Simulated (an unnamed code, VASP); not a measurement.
## Cross-check of SnO2 between VASP and the unnamed code

Aim: how closely do two programs agree when they are given the same cell, functional and k mesh? The cell is taken from a series of runs on this material, whose earlier steps may have relaxed, scaled, displaced or heated it; both programs get it as it stands.

Calculated with the unnamed code; plane waves, with VASP 6.6.1 beside it; LDA.

**1. The starting structure**

The structure is orthorhombic, space group Pnnm (No. 58). Conventional cell: a = 4.788 Å, b = 4.867 Å, c = 3.241 Å, α = 90.00°, β = 90.00°, γ = 90.00°. Nearest to Sn lie 6 O at 2.09 to 2.10 Å. Nearest to O lie 3 Sn at 2.09 to 2.10 Å. Farther neighbours and most contacts between anions are not listed.

**2. VASP: single point, LDA**

With cell and atoms fixed, the geometry can't cause a difference; cores, projectors, grids and the points listed under the comparison can.

Lines of VASP's logs that name or quote its potential files are left out.

Input file INCAR:

```
SYSTEM = SnO2
PREC = Accurate
ENCUT = 520
EDIFF = 1E-06
NELM = 120
ISMEAR = 0
SIGMA = 0.01
LREAL = .FALSE.
ALGO = Normal
GGA = PW92
NBANDS = 32
LORBIT = 11
LWAVE = .FALSE.
LCHARG = .FALSE.
ISIF = 2
LASPH = .TRUE.
GGA_COMPAT = .FALSE.
EFERMI = MIDGAP
KPAR = 2
```

Input file POSCAR:

```
SnO2
1.0
    4.7880040000      0.0000000000      0.0000000000
    0.0000000000      4.8665820000      0.0000000000
    0.0000000000      0.0000000000      3.2408980000
Sn O
2 4
Direct
    0.5000000000      0.5000000000      0.5000000000
    0.0000000000      0.0000000000      0.0000000000
    0.2918550000      0.3210420000      0.0000000000
    0.7918550000      0.1789580000      0.5000000000
    0.2081450000      0.8210420000      0.5000000000
    0.7081450000      0.6789580000      0.0000000000
```

Input file KPOINTS:

```
Automatic mesh
0
Gamma
6 6 8
0 0 0
```

The projector-augmented-wave data sets are Sn_d and O (LDA family, release 64).

Launch:

```
$ mpirun -np 2 vasp_std
```

Numbers of over 12 decimals in the logs are rounded to 6 here.

Log:

```text
[banner, memory and clock lines left out]
running    2 mpi-ranks, on    1 nodes
 distrk:  each k-point on    1 cores,    2 groups
 distr:  one band on    1 cores,    1 groups

 POSCAR found type information on POSCAR SnO
 POSCAR found :  2 types and       6 ions
|                                                                             |
|               ----> ADVICE to this user running VASP <----                  |
|                                                                             |
|     You enforced a specific xc type in the INCAR file but a different       |
|     [... a line on the potential file left out ...]
|     I HOPE YOU KNOW WHAT YOU ARE DOING!                                     |
|                                                                             |

 LDA part: xc-table for (Slater(with rela. corr.)+PW92), standard interpolation
 POSCAR, INCAR and KPOINTS ok, starting setup
 FFT: planning ... GRIDC
 FFT: planning ... GRID_SOFT
 FFT: planning ... GRID
 WAVECAR not read
 entering main loop
       N       E                     dE             d eps       ncg     rms          rms(c)
DAV:   1     0.625270260462E+03    0.62527E+03   -0.26149E+04  5568   0.249E+03
DAV:   2     0.483062753538E+02   -0.57696E+03   -0.55219E+03  5696   0.666E+02
DAV:   3    -0.435311269225E+02   -0.91837E+02   -0.90575E+02  5960   0.219E+02
DAV:   4    -0.480501044572E+02   -0.45190E+01   -0.45026E+01  6160   0.539E+01
DAV:   5    -0.481991854179E+02   -0.14908E+00   -0.14901E+00  6664   0.998E+00    0.152E+01
DAV:   6    -0.422469013616E+02    0.59523E+01   -0.22438E+01  8272   0.711E+01    0.591E+00
DAV:   7    -0.422586721619E+02   -0.11771E-01   -0.20131E+00  5856   0.841E+00    0.315E+00
DAV:   8    -0.421799841898E+02    0.78688E-01   -0.32386E-01  7656   0.469E+00    0.764E-01
DAV:   9    -0.421625096197E+02    0.17475E-01   -0.64951E-02  7880   0.336E+00    0.120E-01
DAV:  10    -0.421628105140E+02   -0.30089E-03   -0.51164E-03  7640   0.666E-01    0.631E-02
DAV:  11    -0.421627864511E+02    0.24063E-04   -0.39015E-04  8184   0.242E-01    0.275E-02
DAV:  12    -0.421627880566E+02   -0.16056E-05   -0.27489E-05  5920   0.397E-02    0.194E-02
DAV:  13    -0.421627851763E+02    0.28803E-05   -0.14496E-05  6712   0.391E-02    0.859E-04
DAV:  14    -0.421627852717E+02   -0.95425E-07   -0.10069E-06  3960   0.751E-03
   1 F= -.42162785E+02 E0= -.42162785E+02  d E =0.000000E+00
```

Parts of OUTCAR (step 2):

```text
ion  position               nearest neighbor table
   1  0.500  0.500  0.500-   3 2.09   6 2.09   3 2.09   6 2.09   5 2.10   4 2.10
   2  0.000  0.000  0.000-   4 2.09   5 2.09   4 2.09   5 2.09   3 2.10   6 2.10
   3  0.292  0.321  0.000-   1 2.09   1 2.09   2 2.10
   4  0.792  0.179  0.500-   2 2.09   2 2.09   1 2.10
   5  0.208  0.821  0.500-   2 2.09   2 2.09   1 2.10
   6  0.708  0.679  0.000-   1 2.09   1 2.09   2 2.10

  LATTYP: Found a simple orthorhombic cell.
 ALAT       =     3.2408980000
 B/A-ratio  =     1.4773695439
 C/A-ratio  =     1.5016152930

 Subroutine GETGRP returns: Found  8 space group operations
 (whereof  4 operations were pure point group operations)

The static configuration has the point symmetry C_2h.
 The point group associated with its full space group is D_2h.

 Found     80 irreducible k-points:

   k-points           NKPTS =     80   k-points in BZ     NKDIM =     80   number of bands    NBANDS=     32

   dimension x,y,z NGX =    36 NGY =   36 NGZ =   24
   dimension x,y,z NGXF=    72 NGYF=   72 NGZF=   48

   ENCUT  =  520.0 eV  38.22 Ry    6.18 a.u.   8.90  9.05  6.03*2*pi/ulx,y,z

   NELECT =      52.0000    total number of electrons

 k-points in reciprocal lattice and weights: Automatic mesh
   0.00000000  0.00000000  0.00000000       0.003
   0.16666667  0.00000000  0.00000000       0.007
   0.33333333  0.00000000  0.00000000       0.007
   0.50000000  0.00000000  0.00000000       0.003
   0.00000000  0.16666667  0.00000000       0.007
   0.16666667  0.16666667  0.00000000       0.014
   0.33333333  0.16666667  0.00000000       0.014
   0.50000000  0.16666667  0.00000000       0.007
   0.00000000  0.33333333  0.00000000       0.007
[...]
0.33333333  0.50000000  0.50000000       0.007
   0.50000000  0.50000000  0.50000000       0.003

 average (electrostatic) potential at core
       1-100.0357       2-100.0357       3 -69.6378       4 -69.6378       5 -69.6378
       6 -69.6378

 E-fermi :   5.4822

 k-point     1 :       0.0000    0.0000    0.0000
  band No.  band energies     occupation
    ...
     22       3.9325      2.00000
     23       3.9682      2.00000
     24       4.4936      2.00000
     25       4.4999      2.00000
     26       5.1293      2.00000
     27       5.8350      0.00000
     28      10.6588      0.00000
     29      10.9780      0.00000
     30      11.1307      0.00000
     31      15.0411      0.00000
    ...

 k-point     2 :       0.1667    0.0000    0.0000
  band No.  band energies     occupation
    ...
     22       3.8730      2.00000
     23       3.9557      2.00000
     24       3.9722      2.00000
     25       4.5136      2.00000
     26       5.1037      2.00000
     27       6.5212      0.00000
     28      10.3963      0.00000
     29      11.1394      0.00000
     30      11.2044      0.00000
     31      15.2808      0.00000
    ...

 k-point     3 :       0.3333    0.0000    0.0000
  band No.  band energies     occupation
    ...
     22       3.5883      2.00000
     23       3.9817      2.00000
     24       3.9829      2.00000
     25       4.5723      2.00000
     26       4.9004      2.00000
     27       7.6933      0.00000
     28       9.8025      0.00000
     29      11.3034      0.00000
     30      11.5040      0.00000
     31      15.5628      0.00000
    ...

  Total       -4.6664280     -4.7993260     -5.4831915      0.0000000      0.0000000      0.0000000
  in kB      -99.0036575   -101.8232419   -116.3322377      0.0000000      0.0000000      0.0000000
  external PRESSURE =    -105.7197124 kB  Pullay stress =       0.0000000 kB

  energy-cutoff  :      520.00
  volume of cell :       75.52
      direct lattice vectors                 reciprocal lattice vectors
     4.788004000  0.000000000  0.000000000     0.208855298  0.000000000  0.000000000
     0.000000000  4.866582000  0.000000000     0.000000000  0.205483027  0.000000000
     0.000000000  0.000000000  3.240898000     0.000000000  0.000000000  0.308556456

 POSITION                                       TOTAL-FORCE (eV/Angst)
 -----------------------------------------------------------------------------------
      2.39400      2.43329      1.62045         0.000000      0.000000      0.000000
      0.00000      0.00000      0.00000         0.000000      0.000000      0.000000
      1.39740      1.56238      0.00000         0.155024     -0.002597      0.000000
      3.79140      0.87091      1.62045         0.155024      0.002597      0.000000
      0.99660      3.99567      1.62045        -0.155024     -0.002597     -0.000000
      3.39060      3.30420      0.00000        -0.155024      0.002597      0.000000
 -----------------------------------------------------------------------------------
    total drift:                                0.000000      0.000000      0.000000

  FREE ENERGIE OF THE ION-ELECTRON SYSTEM (eV)
  ---------------------------------------------------
  free  energy   TOTEN  =       -42.1627852717 eV

  energy  without entropy=      -42.1627852717  energy(sigma->0) =      -42.16278527

 total charge
# of ion       s       p       d       tot
------------------------------------------
    1        0.896   1.046  10.327  12.268
    2        0.896   1.046  10.327  12.268
    3        1.550   3.453   0.000   5.002
    4        1.550   3.453   0.000   5.002
    5        1.550   3.453   0.000   5.002
    6        1.550   3.453   0.000   5.002
--------------------------------------------------
tot          7.991  15.902  20.653  44.547

[... 3 further parts left out ...]
```

The run ends at a pressure of -10.57 GPa, with forces up to 0.16 eV/Å.

**3. The unnamed code: single point, LDA**

The unnamed code runs on its PAW soft_1 files.

The same cell, functional (in two slightly different forms) and mesh now go to the unnamed code, which takes its cutoff from its data sets.

Input file input.yaml:

```yaml
crystal:
  lattice:
    - [4.788004, 0.0, 0.0]
    - [0.0, 4.866582, 0.0]
    - [0.0, 0.0, 3.240898]
  atoms:
    - { symbol: Sn, position: [0.5, 0.5, 0.5] }
    - { symbol: Sn, position: [0.0, 0.0, 0.0] }
    - { symbol: O, position: [0.291855, 0.321042, 0.0] }
    - { symbol: O, position: [0.791855, 0.178958, 0.5] }
    - { symbol: O, position: [0.208145, 0.821042, 0.5] }
    - { symbol: O, position: [0.708145, 0.678958, 0.0] }
kpoints:
  mp_grid: { grid: [6, 6, 8] }
hamiltonian:
  xc: lda
  pseudopotentials: { kind: paw, paw: { folder: soft_1 }, xc_functional: pbe }
scf:
  occupations: { method: fixed }
  n_extra_bands: 51
output:
  optics: { e_range: [0, 25], de: 0.1, sigma: 0.2 }
```

Launch:

```
$ dft run input.yaml --threads 2 --pin off --max-ram 92160MiB --backend cuda --events-out ev --progress --plain --runs-dir out --devices 1 --max-vram 13GiB
```

Log:

```text
scf.n_extra_bands = 51 over 26 filled bands (N_el = 52.0): the run solves 77 bands
GPUs: using 1 of 1 available (devices: 1).
Engine: dft, x86_64-unknown-linux-gnu
Pseudopotentials: kind: paw
Pseudopotential: Sn, paw, valence charge 14, recommended cutoff 420 eV (normal), soft_1/Sn.paw
Pseudopotential: O, paw, valence charge 6, recommended cutoff 420 eV (normal), soft_1/O.paw
Functional definition: SPW92
  exchange = slater_x
  correlation = pw_c
device memory: the entry about to start is reckoned to put 2.4 GiB on a device that reports 47.9 GiB free (of which the cap on the GPU budget leaves the run 13.0 GiB)
GPU FFT provider: cuFFT
GPU libraries: cuBLAS 13.8.2, cuFFT 12.4.0, cuSOLVER 12.3.4
Crystal: 6 atoms, lattice volume = 75.517 Å³
Basis set: ecut = 420 eV, 1479 PW (Γ)
Bands: 77, of which v1, the nominal top of the filled ones, is band 26 counted from 1 (25 counted from 0)
Symmetry: 8 space group operations
Space group: Pnnm (ITA 58), of the structure as read, at distance tolerance 4.2e-5 Å
k-points: 80 of 288
Non-local potential: Sn, projectors of the file, l = 0: 2, l = 1: 2, l = 2: 2, l = 3: 1
Non-local potential: O, projectors of the file, l = 0: 2, l = 1: 2, l = 2: 1
PAW form: soft (Blöchl's): semilocal exchange-correlation on the pseudo side does not see the compensation charge
PAW frozen core: Sn, regenerated for the run's functional, and the local potential with it (the file was generated under x = pbe(κ = 0.804, μ = 0.219515), c = pbe(β = 0.066725))
PAW frozen core: O, regenerated for the run's functional, and the local potential with it (the file was generated under x = pbe(κ = 0.804, μ = 0.219515), c = pbe(β = 0.066725))
PAW one-centre angular grid: Sn, 590 points (default); XC on 64 Gauss nodes
PAW one-centre angular grid: O, 110 points (default); XC on 64 Gauss nodes
Initial density: superposition of atomic densities (chi_scale 0.1, normalization cell, long waves kept (reshape's long-wave potential 0.00 eV rms))
Initial wavefunctions: pseudopotential atomic-orbital guess
GPU buffer pool allocated for 31104 grid points (all kernels)
GPU transforms: local potential and band sums: pruned to the plane-wave sphere, on 36×36×24
Functional: x = slater, c = lda
SCF iter   1: F=—  HF=-13980.945513 eV  |F-HF|=—  |Δ(HF+E_count)|=         —  Δρ=6.34e-2  dr2=2.15e0  ethr=3.10e-3  ⟨swp⟩=4.7  Hψ=21701  notcnv=0  defer=3898
preconditioner: auto → Resta (q_TF=auto, 2.564 Å⁻¹)  ε∞=1.7  [insulator: Δε(μ)=1.030 eV  Ē_g=36.169 eV  n_scr=18 (ndim 8)  ℏωp=30.8 eV  f_vac=0.000  ε∞_Penn≈1.7]
SCF iter   2: F=—  HF=-13980.439322 eV  |F-HF|=—  |Δ(HF+E_count)|=   5.06e-1  Δρ=3.19e-2  dr2=3.31e-1  ethr=3.10e-3  ⟨swp⟩=2.0  Hψ=7280  notcnv=0  defer=3920
SCF iter   3: F=—  HF=-13980.374561 eV  |F-HF|=—  |Δ(HF+E_count)|=   6.48e-2  Δρ=1.06e-2  dr2=7.86e-2  ethr=6.37e-4  ⟨swp⟩=3.0  Hψ=4718  notcnv=0  defer=3920
SCF iter   4: F=—  HF=-13980.356639 eV  |F-HF|=—  |Δ(HF+E_count)|=   1.79e-2  Δρ=1.83e-3  dr2=1.18e-3  ethr=1.51e-4  ⟨swp⟩=2.0  Hψ=3512  notcnv=0  defer=3920
SCF iter   5: F=—  HF=-13980.356806 eV  |F-HF|=—  |Δ(HF+E_count)|=   1.67e-4  Δρ=3.84e-4  dr2=4.38e-5  ethr=2.27e-6  ⟨swp⟩=2.0  Hψ=3778  notcnv=0  defer=3920
SCF iter   6: F=—  HF=-13980.356701 eV  |F-HF|=—  |Δ(HF+E_count)|=   1.05e-4  Δρ=3.01e-5  dr2=4.84e-7  ethr=8.43e-8  ⟨swp⟩=2.5  Hψ=3741  notcnv=0  defer=3682
SCF iter   7: F=—  HF=-13980.357001 eV  |F-HF|=—  |Δ(HF+E_count)|=   3.01e-4  Δρ=7.73e-6  dr2=3.36e-8  ethr=9.31e-10  ⟨swp⟩=1.5  Hψ=6338  notcnv=0  defer=3682
SCF iter   8: F=—  HF=-13980.357001 eV  |F-HF|=—  |Δ(HF+E_count)|=   3.25e-9  Δρ=8.88e-7  dr2=5.67e-10  ethr=6.46e-11  ⟨swp⟩=2.5  Hψ=4036  notcnv=0  defer=3682
SCF iter   9: F=—  HF=-13980.357001 eV  |F-HF|=—  |Δ(HF+E_count)|=  5.46e-12  Δρ=1.44e-7  dr2=1.82e-11  ethr=1.09e-12  ⟨swp⟩=2.3  Hψ=3924  notcnv=0  defer=3682
SCF iter  10: F=-13980.357001 eV  HF=-13980.357001 eV  |F-HF|=1.82e-12  |Δ(HF+E_count)|=  3.64e-12  Δρ=3.74e-8  dr2=8.13e-13  ethr=1.00e-12  ⟨swp⟩=13.6  Hψ=46837  notcnv=0
SCF 1 converged in 10 iterations: F = -13980.357001 eV  dr2 = 8.13e-13
  greatest PAW one-centre occupation: 0.997 electrons in one spin orbital (limit 2), on the Sn atom at site 1 (counted from 0), in its partial waves of l = 2
device memory: the entry about to start is reckoned to put 0.1 GiB on a device that reports 55.9 GiB free (of which the cap on the GPU budget leaves the run 13.0 GiB)
Optics k sum: 0 of 80 k-points
Optics k sum: 4 of 80 k-points
[...]
Optics k sum: 80 of 80 k-points
device memory: the entry about to start is reckoned to put 0.1 GiB on a device that reports 55.3 GiB free (of which the cap on the GPU budget leaves the run 13.0 GiB)
SCF converged after 10 iterations
Free energy (F): -13980.357001 eV
Harris-Foulkes:  -13980.357001 eV  (|F-HF|=1.82e-12)
Internal energy: -13980.357001 eV  (E = F + TS)
E sigma→0 (E₀):  -13980.357001 eV
Fermi energy:    8.285222 eV
--- Per-component energies (eV) ---
  E_band       = -169.742665
  E_kinetic    = 1009.150280
  E_local      = -3266.924856  (includes V_loc(G=0)·N_el)
  E_nonlocal   = 516.660499
  E_hartree    = 1465.575872
  E_xc         = -527.858099
  E_vxc        = -520.365939  (∫ρ·V_xc dr)
  E_paw        = -9065.738974  (= ΣΔE_a)
  E_vpaw       = -839.418260  (= ΣTr[D̂ρ^β])
  E_aug_tail   = 0.003884  (compensation charges beyond the density's cutoff)
  E_ewald      = -4112.463075
  E_core_change = 1.237468  (= ΣΔE_core)
  E_smearing   = -0.000000  (= −TS)
  E_closure    = 0.000000  (closes the sum)
  Σ components = -13980.357001   (vs F -13980.357001, Δ=0.00e0)
--- Band table (eV; the first three rows and the last of 80) ---
  k-point 0: bands = [... 22 lower, 7.1388, 7.6608, 7.6667, 8.2852, 8.9714, 13.8097, 14.1551, 14.3076, ... 47 higher]
  k-point 1: bands = [... 22 lower, 6.6058, 7.6752, 7.6992, 8.2279, 9.9431, 14.0917, 14.7794, 14.9273, ... 47 higher]
  k-point 2: bands = [... 22 lower, 5.8221, 7.5582, 7.6293, 7.9036, 11.4967, 14.4841, 16.1601, 16.2698, ... 47 higher]
  k-point 79: bands = [... 22 lower, 7.4472, 7.4472, 7.6325, 7.6325, 12.5261, 12.5261, 16.7213, 16.7213, ... 47 higher]
```

It took 2.1 min on 1 × NVIDIA H100 80GB HBM3 (shared by up to 6 runs) with 2 threads of AMD EPYC 7R13 (Zen 3), shared host; peak memory 2 GiB.

In the SCF lines HF is the Harris–Foulkes energy and dr2 the Hartree energy of the density residual, in eV; the loop may stop once dr2 is under the threshold and the program's other checks hold. Hψ counts applications of the Hamiltonian.

**4. Comparison**

Known differences besides the potentials themselves: fixed occupations in the unnamed code, narrow Gaussian smearing in VASP; the cutoff is 420 eV in the unnamed code and 520 eV in VASP; VASP's log shows a relativistic correction to its local exchange, the unnamed code's none. Total energies have different zeros and are not compared.

Compared:

| quantity | unnamed code | VASP | difference |
| --- | --- | --- | --- |
| gap on the k mesh (eV) | 0.686 | 0.706 | -0.019 |

A gap on the mesh is an upper bound, since the band edges may lie between its points.

**5. Results**

```json
{"difference in gap on the k mesh (single point, LDA)": "-0.019 eV"}
```

The difference in gap on the k mesh is -0.019 eV (single point, LDA), within the 0.08 eV picked in this series as the mark of a large difference. How closely two codes agree says nothing of how well the functional describes the real material.

[Lines on the potential files, build, host, timing and source positions are cut from VASP's logs without a mark.]

[Logs are printed without paths, hosts, clocks, repeated set-up lines and the standing remarks that a program may print on its own settings, such as how far it seeks lower states.]

[Hosts, paths, dates, database ids (printed as entryN), source tags and the programs' standing remarks are cut or masked in the printed files.]

[VASP runs that did not converge can be left out without a line of their own.]
